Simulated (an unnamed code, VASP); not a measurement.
## WO3 in two plane-wave programs

Wanted: the spread between two codes on one cell, functional and k mesh.

Calculated with the unnamed code; plane waves, with VASP 6.6.1 beside it; band structure at LDA.

## Step 1: Starting point

It takes space group P4/ncc (No. 130, tetragonal). The conventional cell has a = 5.288 Å, b = 5.288 Å, c = 7.863 Å, α = 90.00°, β = 90.00°, γ = 90.00°. Nearest to W lie 6 O at 1.73 to 2.20 Å. Nearest to O lie 2 W at 1.90 Å. Nearest to O lie 2 W at 1.73 to 2.20 Å. Farther neighbours and most contacts between anions are not listed.

As a file:

```cif
data_structure
_symmetry_space_group_name_H-M 'P 1'
_symmetry_Int_Tables_number 1
_cell_length_a 5.2885
_cell_length_b 5.2885
_cell_length_c 7.8626
_cell_angle_alpha 90.000
_cell_angle_beta 90.000
_cell_angle_gamma 90.000
_cell_volume 219.90
loop_
_atom_site_label
_atom_site_type_symbol
_atom_site_fract_x
_atom_site_fract_y
_atom_site_fract_z
_atom_site_occupancy
W1 W 0.50000 0.00000 0.28320 1
W2 W 0.00000 0.50000 0.21680 1
W3 W 0.00000 0.50000 0.71680 1
W4 W 0.50000 0.00000 0.78320 1
O5 O 0.22510 0.77490 0.25000 1
O6 O 0.72510 0.72510 0.25000 1
O7 O 0.77490 0.22510 0.25000 1
O8 O 0.27490 0.27490 0.25000 1
O9 O 0.27490 0.72510 0.75000 1
O10 O 0.77490 0.77490 0.75000 1
O11 O 0.72510 0.27490 0.75000 1
O12 O 0.22510 0.22510 0.75000 1
O13 O 0.50000 0.00000 0.00300 1
O14 O 0.00000 0.50000 0.49700 1
O15 O 0.00000 0.50000 0.99700 1
O16 O 0.50000 0.00000 0.50300 1
```

## Step 2: VASP: band structure, LDA

The same path points are solved in both programs, so levels can be compared one by one.

Lines of VASP's logs that name or quote its potential files are left out.

File INCAR:

```
SYSTEM = WO3
PREC = Accurate
ENCUT = 440
EDIFF = 1E-08
NELM = 100
ISMEAR = 0
SIGMA = 0.01
LREAL = .FALSE.
ALGO = Normal
GGA = CA
NBANDS = 80
LASPH = .TRUE.
LORBIT = 11
LWAVE = .TRUE.
LCHARG = .FALSE.
KPAR = 4
```

File POSCAR:

```
WO3
1.0
    5.2885000000      0.0000000000      0.0000000000
    0.0000000000      5.2885000000      0.0000000000
    0.0000000000      0.0000000000      7.8626000000
W O
4 12
Direct
    0.5000000000      0.0000000000      0.2832000000
    0.0000000000      0.5000000000      0.2168000000
    0.0000000000      0.5000000000      0.7168000000
    0.5000000000      0.0000000000      0.7832000000
    0.2251000000      0.7749000000      0.2500000000
    0.7251000000      0.7251000000      0.2500000000
    0.7749000000      0.2251000000      0.2500000000
    0.2749000000      0.2749000000      0.2500000000
    0.2749000000      0.7251000000      0.7500000000
    0.7749000000      0.7749000000      0.7500000000
    0.7251000000      0.2749000000      0.7500000000
    0.2251000000      0.2251000000      0.7500000000
    0.5000000000      0.0000000000      0.0030000000
    0.0000000000      0.5000000000      0.4970000000
    0.0000000000      0.5000000000      0.9970000000
    0.5000000000      0.0000000000      0.5030000000
```

File KPOINTS:

```
Automatic mesh
0
Gamma
4 4 2
0 0 0
```

File KPOINTS_OPT:

```
Line mode
8
Line-mode
Reciprocal
  0.00000000   0.00000000   0.00000000 GAMMA
  0.00000000   0.50000000   0.00000000 X

  0.00000000   0.50000000   0.00000000 X
  0.50000000   0.50000000   0.00000000 M

  0.50000000   0.50000000   0.00000000 M
  0.00000000   0.00000000   0.00000000 GAMMA

  0.00000000   0.00000000   0.00000000 GAMMA
  0.00000000   0.00000000   0.50000000 Z

  0.00000000   0.00000000   0.50000000 Z
  0.00000000   0.50000000   0.50000000 R

  0.00000000   0.50000000   0.50000000 R
  0.50000000   0.50000000   0.50000000 A

  0.50000000   0.50000000   0.50000000 A
  0.00000000   0.00000000   0.50000000 Z

  0.00000000   0.50000000   0.00000000 X
  0.00000000   0.50000000   0.50000000 R

  0.50000000   0.50000000   0.00000000 M
  0.50000000   0.50000000   0.50000000 A
```

PAW data sets: W_sv_GW and O_GW (LDA family, release 64).

Command:

```
> mpirun -np 8 vasp_std
```

Numbers of over 12 decimals in the logs are rounded to 6 here.

Output:

```text
[banner, memory and clock lines left out]
running    8 mpi-ranks, on    1 nodes
 distrk:  each k-point on    2 cores,    4 groups
 distr:  one band on    1 cores,    2 groups

 POSCAR found type information on POSCAR W O
 POSCAR found :  2 types and      16 ions
|                                                                             |
|           W    W    AA    RRRRR   N    N  II  N    N   GGGG   !!!           |
|           W    W   A  A   R    R  NN   N  II  NN   N  G    G  !!!           |
|           W    W  A    A  R    R  N N  N  II  N N  N  G       !!!           |
|           W WW W  AAAAAA  RRRRR   N  N N  II  N  N N  G  GGG   !            |
|           WW  WW  A    A  R   R   N   NN  II  N   NN  G    G                |
|           W    W  A    A  R    R  N    N  II  N    N   GGGG   !!!           |
|                                                                             |
|     For optimal performance we recommend to set                             |
|       NCORE = 2 up to number-of-cores-per-socket                            |
|     NCORE specifies how many cores store one orbital (NPAR=cpu/NCORE).      |
|     This setting can greatly improve the performance of VASP for DFT.       |
|     The default, NCORE=1 might be grossly inefficient on modern             |
|     multi-core architectures or massively parallel machines. Do your        |
|     Unfortunately you need to use the default for GW and RPA                |
|     calculations (for HF NCORE is supported but not extensively tested      |
|     yet).                                                                   |
|                                                                             |

 LDA part: xc-table for (Slater(with rela. corr.)+CA(PZ))
 , standard interpolation
 POSCAR, INCAR and KPOINTS ok, starting setup
 FFT: planning ... GRIDC
 FFT: planning ... GRID_SOFT
 FFT: planning ... GRID
 WAVECAR not read
 entering main loop
       N       E                     dE             d eps       ncg     rms          rms(c)
DAV:   1     0.153440217805E+04    0.15344E+04   -0.68636E+04  1992   0.142E+03
DAV:   2    -0.749299269185E+02   -0.16093E+04   -0.15381E+04  2904   0.643E+02
DAV:   3    -0.208251511342E+03   -0.13332E+03   -0.13210E+03  2488   0.173E+02
DAV:   4    -0.213197530587E+03   -0.49460E+01   -0.49297E+01  2760   0.328E+01
DAV:   5    -0.213327932250E+03   -0.13040E+00   -0.13031E+00  2568   0.495E+00    0.153E+02
DAV:   6    -0.170155022053E+03    0.43173E+02   -0.19898E+02  2864   0.723E+01    0.210E+02
DAV:   7    -0.173747107948E+03   -0.35921E+01   -0.13048E+01  2688   0.166E+01    0.189E+02
DAV:   8    -0.179669098336E+03   -0.59220E+01   -0.68169E+01  2696   0.431E+01    0.319E+02
DAV:   9    -0.168707491187E+03    0.10962E+02   -0.31041E+01  2320   0.262E+01    0.333E+02
DAV:  10    -0.169125861833E+03   -0.41837E+00   -0.49987E+00  2824   0.112E+01    0.217E+02
DAV:  11    -0.168028207307E+03    0.10977E+01   -0.24220E+00  2648   0.836E+00    0.454E+01
DAV:  12    -0.168035625885E+03   -0.74186E-02   -0.18495E-01  2696   0.277E+00    0.137E+01
DAV:  13    -0.168031629183E+03    0.39967E-02   -0.53688E-02  2712   0.135E+00    0.413E+00
DAV:  14    -0.168030424697E+03    0.12045E-02   -0.37155E-03  2608   0.329E-01    0.452E+00
DAV:  15    -0.168028777784E+03    0.16469E-02   -0.86464E-03  2696   0.490E-01    0.156E+00
DAV:  16    -0.168028658391E+03    0.11939E-03   -0.99729E-04  2776   0.182E-01    0.719E-02
DAV:  17    -0.168028640603E+03    0.17788E-04   -0.31578E-05  2368   0.293E-02    0.197E-02
DAV:  18    -0.168028638214E+03    0.23885E-05   -0.75092E-06  2744   0.123E-02    0.776E-02
DAV:  19    -0.168028638257E+03   -0.42350E-07   -0.70226E-07  2784   0.371E-03    0.473E-03
DAV:  20    -0.168028638189E+03    0.67641E-07   -0.17634E-07  2616   0.266E-03    0.224E-03
DAV:  21    -0.168028638190E+03   -0.70213E-09   -0.26053E-08  1560   0.828E-04
   1 F= -.16802864E+03 E0= -.16802864E+03  d E =-.452926E-66
 Start KPOINTS_OPT (optional k-point list driver)
k-point batch [1-12\72]
       N       E                     dE             ncg
DAV:   1    -0.304364534263E+04   -0.21675E+05     2016
DAV:   2    -0.217353217808E+05   -0.18692E+05     2800
DAV:   3    -0.233065764368E+05   -0.15713E+04     2632
DAV:   4    -0.233720138776E+05   -0.65437E+02     2872
DAV:   5    -0.233733871128E+05   -0.13732E+01     2600
DAV:   6    -0.233734439568E+05   -0.56844E-01     3008
DAV:   7    -0.233734451412E+05   -0.11845E-02     2720
DAV:   8    -0.233734451837E+05   -0.42492E-04     2880
DAV:   9    -0.233734451865E+05   -0.27655E-05     2584
DAV:  10    -0.233734451867E+05   -0.23723E-06     1888
DAV:  11    -0.233734451867E+05   -0.26706E-07     1592
DAV:  12    -0.233734451867E+05   -0.71668E-08     1488
[...]
k-point batch [61-72\72]
       N       E                     dE             ncg
DAV:   1    -0.289690700501E+04   -0.38178E+05     2016
DAV:   2    -0.217733287539E+05   -0.18876E+05     2888
DAV:   3    -0.233642702738E+05   -0.15909E+04     2616
DAV:   4    -0.234245616816E+05   -0.60291E+02     2824
DAV:   5    -0.234261694209E+05   -0.16077E+01     2632
DAV:   6    -0.234262181870E+05   -0.48766E-01     2880
DAV:   7    -0.234262192815E+05   -0.10946E-02     2712
DAV:   8    -0.234262193261E+05   -0.44586E-04     2936
DAV:   9    -0.234262193277E+05   -0.15435E-05     2408
DAV:  10    -0.234262193278E+05   -0.11507E-06     1936
DAV:  11    -0.234262193278E+05   -0.13169E-08     1560
 writing wavefunctions
```

From OUTCAR (step 2):

```text
ion  position               nearest neighbor table
   1  0.500  0.000  0.283-  16 1.73   6 1.90   7 1.90   8 1.90   5 1.90  13 2.20
   2  0.000  0.500  0.217-  15 1.73   6 1.90   7 1.90   8 1.90   5 1.90  14 2.20
   3  0.000  0.500  0.717-  14 1.73  10 1.90  11 1.90  12 1.90   9 1.90  15 2.20
   4  0.500  0.000  0.783-  13 1.73  10 1.90  11 1.90  12 1.90   9 1.90  16 2.20
   5  0.225  0.775  0.250-   1 1.90   2 1.90
   6  0.725  0.725  0.250-   1 1.90   2 1.90
   7  0.775  0.225  0.250-   1 1.90   2 1.90
   8  0.275  0.275  0.250-   1 1.90   2 1.90
   9  0.275  0.725  0.750-   3 1.90   4 1.90
  10  0.775  0.775  0.750-   3 1.90   4 1.90
  11  0.725  0.275  0.750-   3 1.90   4 1.90
  12  0.225  0.225  0.750-   3 1.90   4 1.90
  13  0.500  0.000  0.003-   4 1.73   1 2.20
  14  0.000  0.500  0.497-   3 1.73   2 2.20
  15  0.000  0.500  0.997-   2 1.73   3 2.20
  16  0.500  0.000  0.503-   1 1.73   4 2.20

  LATTYP: Found a simple tetragonal cell.
 ALAT       =     5.2885000000
 C/A-ratio  =     1.4867353692

 Subroutine GETGRP returns: Found 16 space group operations
 (whereof  4 operations were pure point group operations)

The static configuration has the point symmetry S_4 .
 The point group associated with its full space group is D_4h.

 Found     12 irreducible k-points:

   k-points           NKPTS =     12   k-points in BZ     NKDIM =     12   number of bands    NBANDS=     80

   dimension x,y,z NGX =    36 NGY =   36 NGZ =   54
   dimension x,y,z NGXF=    72 NGYF=   72 NGZF=  108

   ENCUT  =  440.0 eV  32.34 Ry    5.69 a.u.   9.05  9.05 13.45*2*pi/ulx,y,z

   NELECT =     128.0000    total number of electrons

 k-points in reciprocal lattice and weights: Automatic mesh
   0.00000000  0.00000000  0.00000000       0.031
   0.25000000  0.00000000  0.00000000       0.125
   0.50000000  0.00000000  0.00000000       0.062
   0.25000000  0.25000000  0.00000000       0.125
   0.50000000  0.25000000  0.00000000       0.125
   0.50000000  0.50000000  0.00000000       0.031
   0.00000000  0.00000000  0.50000000       0.031
   0.25000000  0.00000000  0.50000000       0.125
   0.50000000  0.00000000  0.50000000       0.062
   0.25000000  0.25000000  0.50000000       0.125
   0.50000000  0.25000000  0.50000000       0.125
   0.50000000  0.50000000  0.50000000       0.031

 average (electrostatic) potential at core
       1 -94.7655       2 -94.7655       3 -94.7655       4 -94.7655       5 -73.4897
       6 -73.4897       7 -73.4897       8 -73.4897       9 -73.4897      10 -73.4897
      11 -73.4897      12 -73.4897      13 -73.8849      14 -73.8849      15 -73.8849
      16 -73.8849

 E-fermi :   1.7832

 k-point     1 :       0.0000    0.0000    0.0000
  band No.  band energies     occupation
    ...
     60       0.6896      2.00000
     61       1.4213      2.00000
     62       1.4213      2.00000
     63       1.6612      2.00000
     64       1.6617      2.00000
     65       2.3690      0.00000
     66       2.3760      0.00000
     67       3.3892      0.00000
     68       3.3892      0.00000
     69       5.6547      0.00000
    ...

 k-point     2 :       0.2500    0.0000    0.0000
  band No.  band energies     occupation
    ...
     60       0.6633      2.00000
     61       1.2803      2.00000
     62       1.3660      2.00000
     63       1.4490      2.00000
     64       1.4508      2.00000
     65       3.5314      0.00000
     66       3.5586      0.00000
     67       3.8879      0.00000
     68       4.0599      0.00000
     69       5.7641      0.00000
    ...

 k-point     3 :       0.5000    0.0000    0.0000
  band No.  band energies     occupation
    ...
     60       0.9192      2.00000
     61       0.9961      2.00000
     62       0.9961      2.00000
     63       1.1409      2.00000
     64       1.1409      2.00000
     65       4.9298      0.00000
     66       4.9298      0.00000
     67       5.0513      0.00000
     68       5.0513      0.00000
     69       5.2536      0.00000
    ...

  Total       -9.7928045     -9.7928045     -1.4499823      0.0000000      0.0000000      0.0000000
  in kB      -71.3487661    -71.3487661    -10.5643334      0.0000000      0.0000000      0.0000000
  external PRESSURE =     -51.0872885 kB  Pullay stress =       0.0000000 kB

  energy-cutoff  :      440.00
  volume of cell :      219.90
      direct lattice vectors                 reciprocal lattice vectors
     5.288500000  0.000000000  0.000000000     0.189089534  0.000000000  0.000000000
     0.000000000  5.288500000  0.000000000     0.000000000  0.189089534  0.000000000
     0.000000000  0.000000000  7.862600000     0.000000000  0.000000000  0.127184392

 POSITION                                       TOTAL-FORCE (eV/Angst)
 -----------------------------------------------------------------------------------
      2.64425      0.00000      2.22669         0.000000      0.000000     -1.032824
      0.00000      2.64425      1.70461        -0.000000      0.000000      1.032824
      0.00000      2.64425      5.63591        -0.000000      0.000000      1.032824
      2.64425      0.00000      6.15799         0.000000      0.000000     -1.032824
      1.19044      4.09806      1.96565         0.018713     -0.018713     -0.000000
      3.83469      3.83469      1.96565         0.018713      0.018713     -0.000000
      4.09806      1.19044      1.96565        -0.018713      0.018713     -0.000000
      1.45381      1.45381      1.96565        -0.018713     -0.018713     -0.000000
      1.45381      3.83469      5.89695        -0.018713      0.018713     -0.000000
      4.09806      4.09806      5.89695        -0.018713     -0.018713     -0.000000
      3.83469      1.45381      5.89695         0.018713     -0.018713     -0.000000
      1.19044      1.19044      5.89695         0.018713      0.018713     -0.000000
      2.64425      0.00000      0.02359         0.000000      0.000000      1.106480
      0.00000      2.64425      3.90771         0.000000      0.000000     -1.106480
      0.00000      2.64425      7.83901        -0.000000      0.000000     -1.106480
      2.64425      0.00000      3.95489        -0.000000      0.000000      1.106480
 -----------------------------------------------------------------------------------
    total drift:                                0.000000      0.000000      0.000000

  FREE ENERGIE OF THE ION-ELECTRON SYSTEM (eV)
  ---------------------------------------------------
  free  energy   TOTEN  =      -168.0286381898 eV

  energy  without entropy=     -168.0286381898  energy(sigma->0) =     -168.02863819

 total charge
# of ion       s       p       d       f       tot
--------------------------------------------------
    1        3.264   6.096   2.766   0.283  12.409
    2        3.264   6.096   2.766   0.283  12.409
    3        3.264   6.096   2.766   0.283  12.409
    4        3.264   6.096   2.766   0.283  12.409
    5        1.540   3.470   0.000   0.000   5.011
    6        1.540   3.470   0.000   0.000   5.011
    7        1.540   3.470   0.000   0.000   5.011
    8        1.540   3.470   0.000   0.000   5.011
    9        1.540   3.470   0.000   0.000   5.011
   10        1.540   3.470   0.000   0.000   5.011
   11        1.540   3.470   0.000   0.000   5.011
   12        1.540   3.470   0.000   0.000   5.011
   13        1.555   3.439   0.000   0.000   4.995
   14        1.555   3.439   0.000   0.000   4.995
   15        1.555   3.439   0.000   0.000   4.995
   16        1.555   3.439   0.000   0.000   4.995
--------------------------------------------------
tot         31.600  65.906  11.064   1.130 109.701

[... 3 further parts left out ...]
```

This run has no spin polarisation, so a moment on W, if there is one, isn't seen.

(Continued in part 2 of 2.)

[Lines on the potential files, build, host, timing and source positions are cut from VASP's logs without a mark.]

[Logs are printed without paths, hosts, clocks, repeated set-up lines and the standing remarks that a program may print on its own settings, such as how far it seeks lower states.]

[Hosts, paths, dates, database ids (printed as entryN), source tags and the programs' standing remarks are cut or masked in the printed files.]
